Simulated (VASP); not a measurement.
# NbRu (P4/mmm) in VASP: further runs

Aim: see how the results for NbRu move with the level of theory and the settings. Levels: PBEsol+D3(BJ), LDA. Tasks: single point.

All numbers are computed with VASP 6.6.1; they aren't measurements. Logs are shortened: lines on timing, memory, paths and dates and some standing lists are left out, and cuts for length are marked.

## (1) The cell of the first run

It takes space group P4/mmm (No. 123, tetragonal). Conventional cell: a = 2.996 Å, b = 2.996 Å, c = 3.355 Å, α = 90.00°, β = 90.00°, γ = 90.00°. Nb (site symmetry 4/mmm) has 8 Ru at 2.70 Å and 6 Nb at 3.00 to 3.36 Å within 3.6 Å. Within 3.6 Å of Ru (site symmetry 4/mmm) lie 8 Nb at 2.70 Å and 6 Ru at 3.00 to 3.36 Å.

## (2) Single point, PBEsol+D3(BJ)

INCAR reads:

```
SYSTEM = NbRu
  PREC = Accurate
  ENCUT = 520
  EDIFF = 1E-7
  ISMEAR = -1
  SIGMA = 0.1
  LREAL = .False.
  LASPH = .True.
  NELM = 80
  ALGO = Normal
  ISIF = 2
  LWAVE = .False.
  LCHARG = .True.
  GGA = PS
  IVDW = 12
  LELF = .True.
  LVHAR = .True.
  NBANDS = 20
```

KPOINTS reads:

```
regular mesh
0
Gamma
  11 11 10
  0 0 0
```

POSCAR reads:

```
NbRu
1.0
    2.9958530833      0.0000000000      0.0000000000
    0.0000000000      2.9958530833      0.0000000000
    0.0000000000      0.0000000000      3.3553034336
Nb Ru
1 1
Direct
    0.0000000000      0.0000000000      0.0000000000
    0.5000000000      0.5000000000      0.5000000000
```

Potentials or basis: VASP PAW PBE potentials, release 64 (Nb_sv, Ru_pv).

Run with:

```console
$ cat potpaw_PBE.64/Nb_sv/POTCAR potpaw_PBE.64/Ru_pv/POTCAR > POTCAR
$ mpirun -np 1 vasp_std > vasp.out
```

OUTCAR:

```text
SYSTEM = NbRu
   PREC = Accurate
   ENCUT = 520
   EDIFF = 1E-7
   ISMEAR = -1
   LREAL = .False.
   LASPH = .True.
   NELM = 80
   ISIF = 2
   GGA = PS
   IVDW = 12
 IVDW          = 12

 ion  position               nearest neighbor table
   1  0.000  0.000  0.000-   2 2.70   2 2.70   2 2.70   2 2.70   2 2.70   2 2.70   2 2.70   2 2.70

   2  0.500  0.500  0.500-   1 2.70   1 2.70   1 2.70   1 2.70   1 2.70   1 2.70   1 2.70   1 2.70

  LATTYP: Found a simple tetragonal cell.
 ALAT       =     2.9958530833
 C/A-ratio  =     1.1199826361

  Lattice vectors:

 A1 = (   2.9958530833,   0.0000000000,   0.0000000000)
 A2 = (   0.0000000000,   2.9958530833,   0.0000000000)
 A3 = (   0.0000000000,   0.0000000000,   3.3553034336)

Analysis of symmetry for initial positions (statically):
=====================================================================
 Subroutine PRICEL returns:
 Original cell was already a primitive cell.

 Routine SETGRP: Setting up the symmetry group for a
 simple tetragonal supercell.

 Subroutine GETGRP returns: Found 16 space group operations
 (whereof 16 operations were pure point group operations)
 out of a pool of 16 trial point group operations.

The static configuration has the point symmetry D_4h.

Analysis of symmetry for dynamics (positions and initial velocities):
=====================================================================
 Subroutine PRICEL returns:
 Original cell was already a primitive cell.

 Routine SETGRP: Setting up the symmetry group for a
 simple tetragonal supercell.

 Subroutine GETGRP returns: Found 16 space group operations
 (whereof 16 operations were pure point group operations)
 out of a pool of 16 trial point group operations.

The dynamic configuration has the point symmetry D_4h.

 Subroutine INISYM returns: Found 16 space group operations
 (whereof 16 operations are pure point group operations),
 and found     1 'primitive' translations

----------------------------------------------------------------------------------------

                                     Primitive cell

  volume of cell :      30.1143

  direct lattice vectors                    reciprocal lattice vectors
     2.995853083  0.000000000  0.000000000     0.333794740  0.000000000  0.000000000
     0.000000000  2.995853083  0.000000000     0.000000000  0.333794740  0.000000000
     0.000000000  0.000000000  3.355303434     0.000000000  0.000000000  0.298035638

  length of vectors
     2.995853083  2.995853083  3.355303434     0.333794740  0.333794740  0.298035638

  position of ions in fractional coordinates (direct lattice)
     0.000000000  0.000000000  0.000000000
     0.500000000  0.500000000  0.500000000

  ion indices of the primitive-cell ions
   primitive index   ion index
                 1           1
                 2           2

----------------------------------------------------------------------------------------

 KPOINTS: regular mesh

Automatic generation of k-mesh.
 Grid dimensions read from file:
 generate k-points for:   11   11   10

 Generating k-lattice:

  Cartesian coordinates                     Fractional coordinates (reciprocal lattice)
     0.030344976  0.000000000  0.000000000     0.090909091  0.000000000  0.000000000
     0.000000000  0.030344976  0.000000000     0.000000000  0.090909091  0.000000000
     0.000000000  0.000000000  0.029803564     0.000000000  0.000000000  0.100000000

  Length of vectors
     0.030344976  0.030344976  0.029803564

  Shift w.r.t. Gamma in fractional coordinates (k-lattice)
     0.000000000  0.000000000  0.000000000

 Subroutine IBZKPT returns following result:
 ===========================================

 Found    126 irreducible k-points:

 Following reciprocal coordinates:
            Coordinates               Weight
  0.000000  0.000000  0.000000      1.000000
  0.090909  0.000000  0.000000      4.000000
  0.181818  0.000000  0.000000      4.000000
  0.272727  0.000000  0.000000      4.000000
  0.363636  0.000000  0.000000      4.000000
  0.454545  0.000000  0.000000      4.000000
[... 16 lines left out ...]
  0.090909  0.000000  0.100000      8.000000
  0.181818  0.000000  0.100000      8.000000
 [... further k-points ...]
   k-points           NKPTS =    126   k-points in BZ     NKDIM =    126   number of bands    NBANDS=     20
   number of dos      NEDOS =    301   number of ions     NIONS =      2
   total plane-waves  NPLWV =  16128
   dimension x,y,z NGX =    24 NGY =   24 NGZ =   28
   dimension x,y,z NGXF=    48 NGYF=   48 NGZF=   56
   ions per type =               1   1
   NGX,Y,Z   is equivalent  to a cutoff of  13.32, 13.32, 13.87 a.u.
   NGXF,Y,Z  is equivalent  to a cutoff of  26.64, 26.64, 27.75 a.u.
 SYSTEM =  NbRu
   PREC   = accura    normal or accurate (medium, high low for compatibility)
   ISTART =      0    job   : 0-new  1-cont  2-samecut
   ICHARG =      2    charge: 1-file 2-atom 10-const
   ISPIN  =      1    spin polarized calculation?
   LNONCOLLINEAR =      F non collinear calculations
   LSORBIT =      F    spin-orbit coupling
   LASPH  =      T    aspherical Exc in radial PAW
   ENCUT  =  520.0 eV  38.22 Ry    6.18 a.u.   5.57  5.57  6.24*2*pi/ulx,y,z
   NELM   =     80;   NELMIN=  2; NELMDL= -5     # of ELM steps
   EDIFF  = 0.1E-06   stopping-criterion for ELM
   LREAL  =      F    real-space projection
   EDIFFG = 0.1E-05   stopping-criterion for IOM
   NSW    =      0    number of steps for IOM
   IBRION =     -1    ionic relax: 0-MD 1-quasi-New 2-CG
   NFREE  =      0    steps in history (QN), initial steepest desc. (CG)
   ISIF   =      2    stress and relaxation
   ISYM   =      2    0-nonsym 1-usesym 2-fastsym
   POTIM  = 0.5000    time-step for ionic-motion
   TEBEG  =    0.0;   TEEND  =   0.0 temperature during run
   PSTRESS=    0.0 pullay stress
   NELECT =      27.0000    total number of electrons
   NUPDOWN=      -1.0000    fix difference up-down
   EMIN   =  10.00;   EMAX   =-10.00  energy-range for DOS
   EFERMI =   0.00;   METHOD = LEGACY
   ISMEAR =    -1;   SIGMA  =   0.10  broadening in eV -4-tet -1-fermi 0-gaus
   EFERMI_NEDOS =   21; number of points for ismear=-14 and -15
   IALGO  =     38    algorithm
   IMIX   =      4    mixing-type and parameters
     AMIX     =   0.40;   BMIX     =  1.00
     AMIX_MAG =   1.60;   BMIX_MAG =  1.00
  volume/ion in A,a.u.               =      15.06       101.61
  Fermi-wavevector in a.u.,A,eV,Ry     =   1.578599  2.983119 33.905374  2.491975
  Thomas-Fermi vector in A             =   2.679105
   LORBIT       =      0    0 simple, 1 ext, 2 COOP (PROOUT), +10 PAW based schemes
   GGA     = PS    functional components
   LHFCALC =     F    Hartree Fock is set to
   AEXX    =    0.0000 exact exchange contribution
   IVDW    =    12    specifies the selected vdW correction
   LEPSILON=     F    determine dielectric tensor
   LRPA    =     F    only Hartree local field effects (RPA)
 non-spin polarized calculation
  energy-cutoff  :      520.00
  volume of cell :       30.11
 maximum number of plane-waves:       836
 NGX is ok and might be reduce to    24
   NGX = 11   NGY = 11   NGZ = 13

 number of electron      26.9999999 magnetization

 Free energy of the ion-electron system (eV)
  ---------------------------------------------------
  ext. energy  EPLUGINS =         0.00000000
  ---------------------------------------------------
  free energy    TOTEN  =       -21.48936189 eV

  energy without entropy =      -21.41172041  energy(sigma->0) =      -21.45054115

 E-fermi :  13.0691     XC(G=0): -13.6243

 val. band max:       13.0680888800   @ k =   0.4545   0.0000   0.3000
 cond. band min:      13.0695677687   @ k =   0.4545   0.1818   0.4000
 fundamental gap:      0.0014788887
 Fermi energy:        13.0691246189

 k-point     1 :       0.0000    0.0000    0.0000
  band No.  band energies     occupation
      1     -42.1322      2.00000
      2     -29.8133      2.00000
      3     -29.7204      2.00000
      4     -29.7204      2.00000
      5     -18.1099      2.00000
      6     -17.9098      2.00000
[... 12 lines left out ...]
     19      20.1480      0.00000
     20      23.1231      0.00000

 k-point     2 :       0.0909    0.0000    0.0000
  band No.  band energies     occupation
      1     -42.1277      2.00000
      2     -29.8108      2.00000
      3     -29.7346      2.00000
      4     -29.7185      2.00000
      5     -18.1089      2.00000
      6     -17.9663      2.00000
[... 12 lines left out ...]
     19      21.1775      0.00000
     20      22.5342      0.00000

 k-point     3 :       0.1818    0.0000    0.0000
  band No.  band energies     occupation
      1     -42.1155      2.00000
      2     -29.8040      2.00000
      3     -29.7724      2.00000
      4     -29.7133      2.00000
      5     -18.1156      2.00000
      6     -18.1064      2.00000
[... 12 lines left out ...]
     19      21.2067      0.00000
     20      23.0985      0.00000

 k-point     4 :       0.2727    0.0000    0.0000
  band No.  band energies     occupation
      1     -42.0995      2.00000
      2     -29.8216      2.00000
      3     -29.7951      2.00000
      4     -29.7066      2.00000
      5     -18.3065      2.00000
      6     -18.1031      2.00000
[... 12 lines left out ...]
     19      19.8077      0.00000
     20      23.6305      0.00000

 k-point     5 :       0.3636    0.0000    0.0000
  band No.  band energies     occupation
      1     -42.0847      2.00000
      2     -29.8664      2.00000
      3     -29.7869      2.00000
      4     -29.7005      2.00000
      5     -18.4776      2.00000
      6     -18.1001      2.00000
[... 12 lines left out ...]
     19      18.8854      0.00000
     20      23.6248      0.00000

 k-point     6 :       0.4545    0.0000    0.0000
  band No.  band energies     occupation
      1     -42.0759      2.00000
      2     -29.8928      2.00000
      3     -29.7820      2.00000
      4     -29.6968      2.00000
      5     -18.5774      2.00000
      6     -18.0983      2.00000
[... 12 lines left out ...]
     19      18.6970      0.00000
     20      23.6244      0.00000

 k-point     7 :       0.0909    0.0909    0.0000
  band No.  band energies     occupation
      1     -42.1231      2.00000
      2     -29.8083      2.00000
      3     -29.7352      2.00000
      4     -29.7305      2.00000
      5     -18.1076      2.00000
      6     -17.9713      2.00000
[... 12 lines left out ...]
     19      21.8251      0.00000
     20      22.9858      0.00000
[... 277 lines left out ...]
 k-point    20 :       0.4545    0.3636    0.0000
  band No.  band energies     occupation
      1     -42.0196      2.00000
      2     -29.9010      2.00000
      3     -29.8709      2.00000
      4     -29.7644      2.00000
      5     -18.4593      2.00000
      6     -18.3533      2.00000
[... 12 lines left out ...]
     19      18.2954      0.00000
     20      23.6522      0.00000

 k-point    21 :       0.4545    0.4545    0.0000
  band No.  band energies     occupation
      1     -42.0092      2.00000
      2     -29.9032      2.00000
      3     -29.9019      2.00000
      4     -29.7611      2.00000
      5     -18.4393      2.00000
      6     -18.4351      2.00000
[... 12 lines left out ...]
     19      17.7245      0.00000
     20      23.7527      0.00000

 k-point    22 :       0.0000    0.0000    0.1000
  band No.  band energies     occupation
      1     -42.1315      2.00000
      2     -29.8159      2.00000
      3     -29.7193      2.00000
      4     -29.7193      2.00000
      5     -18.1377      2.00000
      6     -17.9111      2.00000
[... 12 lines left out ...]
     19      19.6267      0.00000
     20      23.7939      0.00000

 k-point    23 :       0.0909    0.0000    0.1000
  band No.  band energies     occupation
      1     -42.1268      2.00000
      2     -29.8139      2.00000
      3     -29.7337      2.00000
      4     -29.7175      2.00000
      5     -18.1362      2.00000
      6     -17.9661      2.00000
[... 12 lines left out ...]
     19      20.5509      0.00000
     20      23.2128      0.00000

 k-point    24 :       0.1818    0.0000    0.1000
  band No.  band energies     occupation
      1     -42.1144      2.00000
      2     -29.8090      2.00000
      3     -29.7715      2.00000
      4     -29.7125      2.00000
      5     -18.1400      2.00000
      6     -18.1038      2.00000
[... 12 lines left out ...]
     19      21.4013      0.00000
     20      22.7566      0.00000

 [... further k-points ...]

------------------------ aborting loop because EDIFF is reached ----------------------------------------

 Edisp (eV)   -1.40526

 E8    (eV) :    -0.9805

  FORCE on cell =-STRESS in cart. coord.  units (eV):
  Direction    XX          YY          ZZ          XY          YZ          ZX
  --------------------------------------------------------------------------------------
  -------------------------------------------------------------------------------------
  Total      -0.03290    -0.03290    -0.04628     0.00000     0.00000     0.00000
  in kB      -1.75024    -1.75024    -2.46223     0.00000     0.00000     0.00000
  external pressure =       -1.99 kB  Pullay stress =        0.00 kB

 VOLUME and BASIS-vectors are now :
 -----------------------------------------------------------------------------
  energy-cutoff  :      520.00
  volume of cell :       30.11
      direct lattice vectors                 reciprocal lattice vectors
     2.995853083  0.000000000  0.000000000     0.333794740  0.000000000  0.000000000
     0.000000000  2.995853083  0.000000000     0.000000000  0.333794740  0.000000000
     0.000000000  0.000000000  3.355303434     0.000000000  0.000000000  0.298035638

 POSITION                                       TOTAL-FORCE (eV/Angst)
 -----------------------------------------------------------------------------------
      0.00000      0.00000      0.00000         0.000000      0.000000      0.000000
      1.49793      1.49793      1.67765         0.000000      0.000000      0.000000
 -----------------------------------------------------------------------------------
    total drift:                                0.000000      0.000000     -0.000000

  FREE ENERGIE OF THE ION-ELECTRON SYSTEM (eV)
  ---------------------------------------------------
  free  energy   TOTEN  =       -22.8946205957 eV

  energy  without entropy=      -22.8169791133  energy(sigma->0) =      -22.85579985
```

Run time: 71 s. Hardware: 1 thread of Intel Xeon Platinum 8259CL at 2.50GHz (Skylake/Cascade Lake), shared host; peak memory 0.21 GiB.

Results:

- Free energy: -22.8946 eV
- Pressure: -0.2 GPa
- Band gap on the k mesh: zero (an odd number of electrons rules out a gap without spin polarisation)
- Dispersion energy per atom: -0.703 eV

Caveat: the PAW data sets were made with another functional, which shifts forces and pressure a little.

## (3) Single point, LDA

This run uses another cell than the first one, of 15.19 Å³/atom.

INCAR reads:

```
SYSTEM = NbRu
PREC = Accurate
ENCUT = 520
EDIFF = 1E-7
ISMEAR = -1
SIGMA = 0.1
LREAL = .FALSE.
LASPH = .TRUE.
NELM = 80
ALGO = Normal
ISIF = 2
LWAVE = .FALSE.
LCHARG = .FALSE.
NBANDS = 20
```

KPOINTS reads:

```
regular mesh
0
G
  11 11 10
  0 0 0
```

POSCAR reads:

```
NbRu
1.0
    3.0007514127      0.0000000000      0.0000000000
    0.0000000000      3.0007514127      0.0000000000
    0.0000000000      0.0000000000      3.3744655815
Nb Ru
1 1
Direct
    0.0000000000      0.0000000000      0.0000000000
    0.5000000000      0.5000000000      0.5000000000
```

Potentials or basis: VASP PAW LDA potentials, release 64 (Nb_sv, Ru_pv).

Run with:

```console
$ cat potpaw_LDA.64/Nb_sv/POTCAR potpaw_LDA.64/Ru_pv/POTCAR > POTCAR
$ mpirun -np 1 vasp_std > vasp.out
```

OUTCAR:

```text
SYSTEM = NbRu
   PREC = Accurate
   ENCUT = 520
   EDIFF = 1E-7
   ISMEAR = -1
   LREAL = .FALSE.
   LASPH = .TRUE.
   NELM = 80
   ISIF = 2

 ion  position               nearest neighbor table
   1  0.000  0.000  0.000-   2 2.71   2 2.71   2 2.71   2 2.71   2 2.71   2 2.71   2 2.71   2 2.71

   2  0.500  0.500  0.500-   1 2.71   1 2.71   1 2.71   1 2.71   1 2.71   1 2.71   1 2.71   1 2.71

  LATTYP: Found a simple tetragonal cell.
 ALAT       =     3.0007514127
 C/A-ratio  =     1.1245401959

  Lattice vectors:

[... 740 lines left out ...]

  FORCE on cell =-STRESS in cart. coord.  units (eV):
  Direction    XX          YY          ZZ          XY          YZ          ZX
  --------------------------------------------------------------------------------------
  -------------------------------------------------------------------------------------
  Total        0.0572827      0.0572827      0.0500096      0.0000000      0.0000000      0.0000000
  in kB        3.0204293      3.0204293      2.6369325      0.0000000      0.0000000      0.0000000
  external PRESSURE =       2.8925970 kB  Pullay stress =       0.0000000 kB

 VOLUME and BASIS-vectors are now :
 -----------------------------------------------------------------------------
  energy-cutoff  :      520.00
  volume of cell :       30.39
      direct lattice vectors                 reciprocal lattice vectors
     3.000751413  0.000000000  0.000000000     0.333249864  0.000000000  0.000000000
     0.000000000  3.000751413  0.000000000     0.000000000  0.333249864  0.000000000
     0.000000000  0.000000000  3.374465581     0.000000000  0.000000000  0.296343221

 POSITION                                       TOTAL-FORCE (eV/Angst)
 -----------------------------------------------------------------------------------
      0.00000      0.00000      0.00000         0.000000      0.000000      0.000000
      1.50038      1.50038      1.68723         0.000000      0.000000      0.000000
 -----------------------------------------------------------------------------------
    total drift:                                0.000000      0.000000     -0.000000

  FREE ENERGIE OF THE ION-ELECTRON SYSTEM (eV)
  ---------------------------------------------------
  free  energy   TOTEN  =       -22.3140326745 eV

  energy  without entropy=      -22.2353657869  energy(sigma->0) =      -22.27469923
```

OSZICAR:

```text
N       E                     dE             d eps       ncg     rms          rms(c)
DAV:   1     0.304797888396E+03    0.30480E+03   -0.15705E+04  5040   0.144E+03
DAV:   2    -0.112880201854E+02   -0.31609E+03   -0.30856E+03  5716   0.531E+02
DAV:   3    -0.229299223921E+02   -0.11642E+02   -0.11173E+02  7676   0.967E+01
DAV:   4    -0.234925417985E+02   -0.56262E+00   -0.55894E+00  7112   0.159E+01
DAV:   5    -0.235119088547E+02   -0.19367E-01   -0.19358E-01  7756   0.288E+00    0.132E+01
DAV:   6    -0.224434777962E+02    0.10684E+01   -0.18817E+00  7732   0.140E+01    0.450E+00
DAV:   7    -0.223196692218E+02    0.12381E+00   -0.56883E-01  7748   0.665E+00    0.119E+00
DAV:   8    -0.223178909535E+02    0.17783E-02   -0.10548E-01  7312   0.218E+00    0.106E+00
DAV:   9    -0.223141536130E+02    0.37373E-02   -0.40701E-02  6944   0.157E+00    0.942E-02
DAV:  10    -0.223140371305E+02    0.11648E-03   -0.12210E-03  8052   0.337E-01    0.352E-02
DAV:  11    -0.223140348006E+02    0.23299E-05   -0.82772E-05  8092   0.928E-02    0.185E-02
DAV:  12    -0.223140332133E+02    0.15873E-05   -0.11427E-05  7556   0.282E-02    0.567E-03
DAV:  13    -0.223140326652E+02    0.54805E-06   -0.12130E-06  7160   0.157E-02    0.219E-03
DAV:  14    -0.223140326745E+02   -0.92109E-08   -0.91297E-08  3972   0.353E-03
   1 F= -.22314033E+02 E0= -.22274699E+02  d E =-.786669E-01
```

Run time: 82 s. Hardware: 1 thread of Intel Xeon Platinum 8259CL at 2.50GHz (Skylake/Cascade Lake), shared host; peak memory 0.19 GiB.

What came out:

* Free energy: -22.3140 eV
* Pressure: 0.3 GPa
* Band gap on the k mesh: zero (an odd number of electrons rules out a gap without spin polarisation)

Levels at points of the mesh, in eV from the Fermi level:
```tsv
k point	band 10	band 11	band 12	band 13	band 14	band 15	band 16	band 17
(0.00, 0.00, 0.00)	-5.69	-2.37	-2.37	-1.36	0.25	1.71	3.85	4.06
(0.00, 0.00, 0.50)	-3.98	-2.66	-1.64	-1.64	-0.65	0.21	0.60	0.60
```
